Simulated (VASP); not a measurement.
## HfBe2: equation of state with r2SCAN

Crystal: HfBe2.

```
CELL_PARAMETERS angstrom
3.77950 0.00000 0.00000
-1.88975 3.27314 0.00000
0.00000 0.00000 3.16996
ATOMIC_POSITIONS crystal
Hf 0.00000 0.00000 0.00000
Be 0.66667 0.33333 0.50000
Be 0.33333 0.66667 0.50000
```

The cell comes from a database or a generator and needn't be the stable form of this composition.

```yaml
Program: VASP 6.6.1
Task: equation of state
Functional: r2SCAN
Potentials_or_basis: VASP PAW PBE potentials, release 64 (Hf_pv, Be)
Cutoff: 520 eV
k_mesh: 8 × 8 × 8
Occupations: fermi-dirac, width 0.05 eV
Spin: no spin polarisation
Further_INCAR_settings: ALGO = Normal; EDIFF = 1e-06; NBANDS = 14
```

```
Equilibrium volume                        : 13.04 Å³/atom
Bulk modulus at fixed shape and positions : 133 GPa
Pressure derivative of the bulk modulus   : 3.7
```

Energy against volume, from the lowest point:
```csv
volume (Å³/atom),energy (meV/atom)
12.287,19.86
12.549,8.19
12.810,1.72
13.072,0.00
13.333,2.59
13.595,9.10
13.856,19.18
```

All runs of the series together: 18 min on 1 thread of AMD EPYC 7R43 64-Core Processor (Zen 3), with other jobs on the host.

Caveat: the cell was scaled at fixed shape and fractional positions, which overstates the stiffness of a crystal with free parameters, most of all of layers and chains; the PAW data sets were made with another functional, which shifts forces and pressure a little. Spin-orbit coupling is left out, which matters for the levels of Hf.
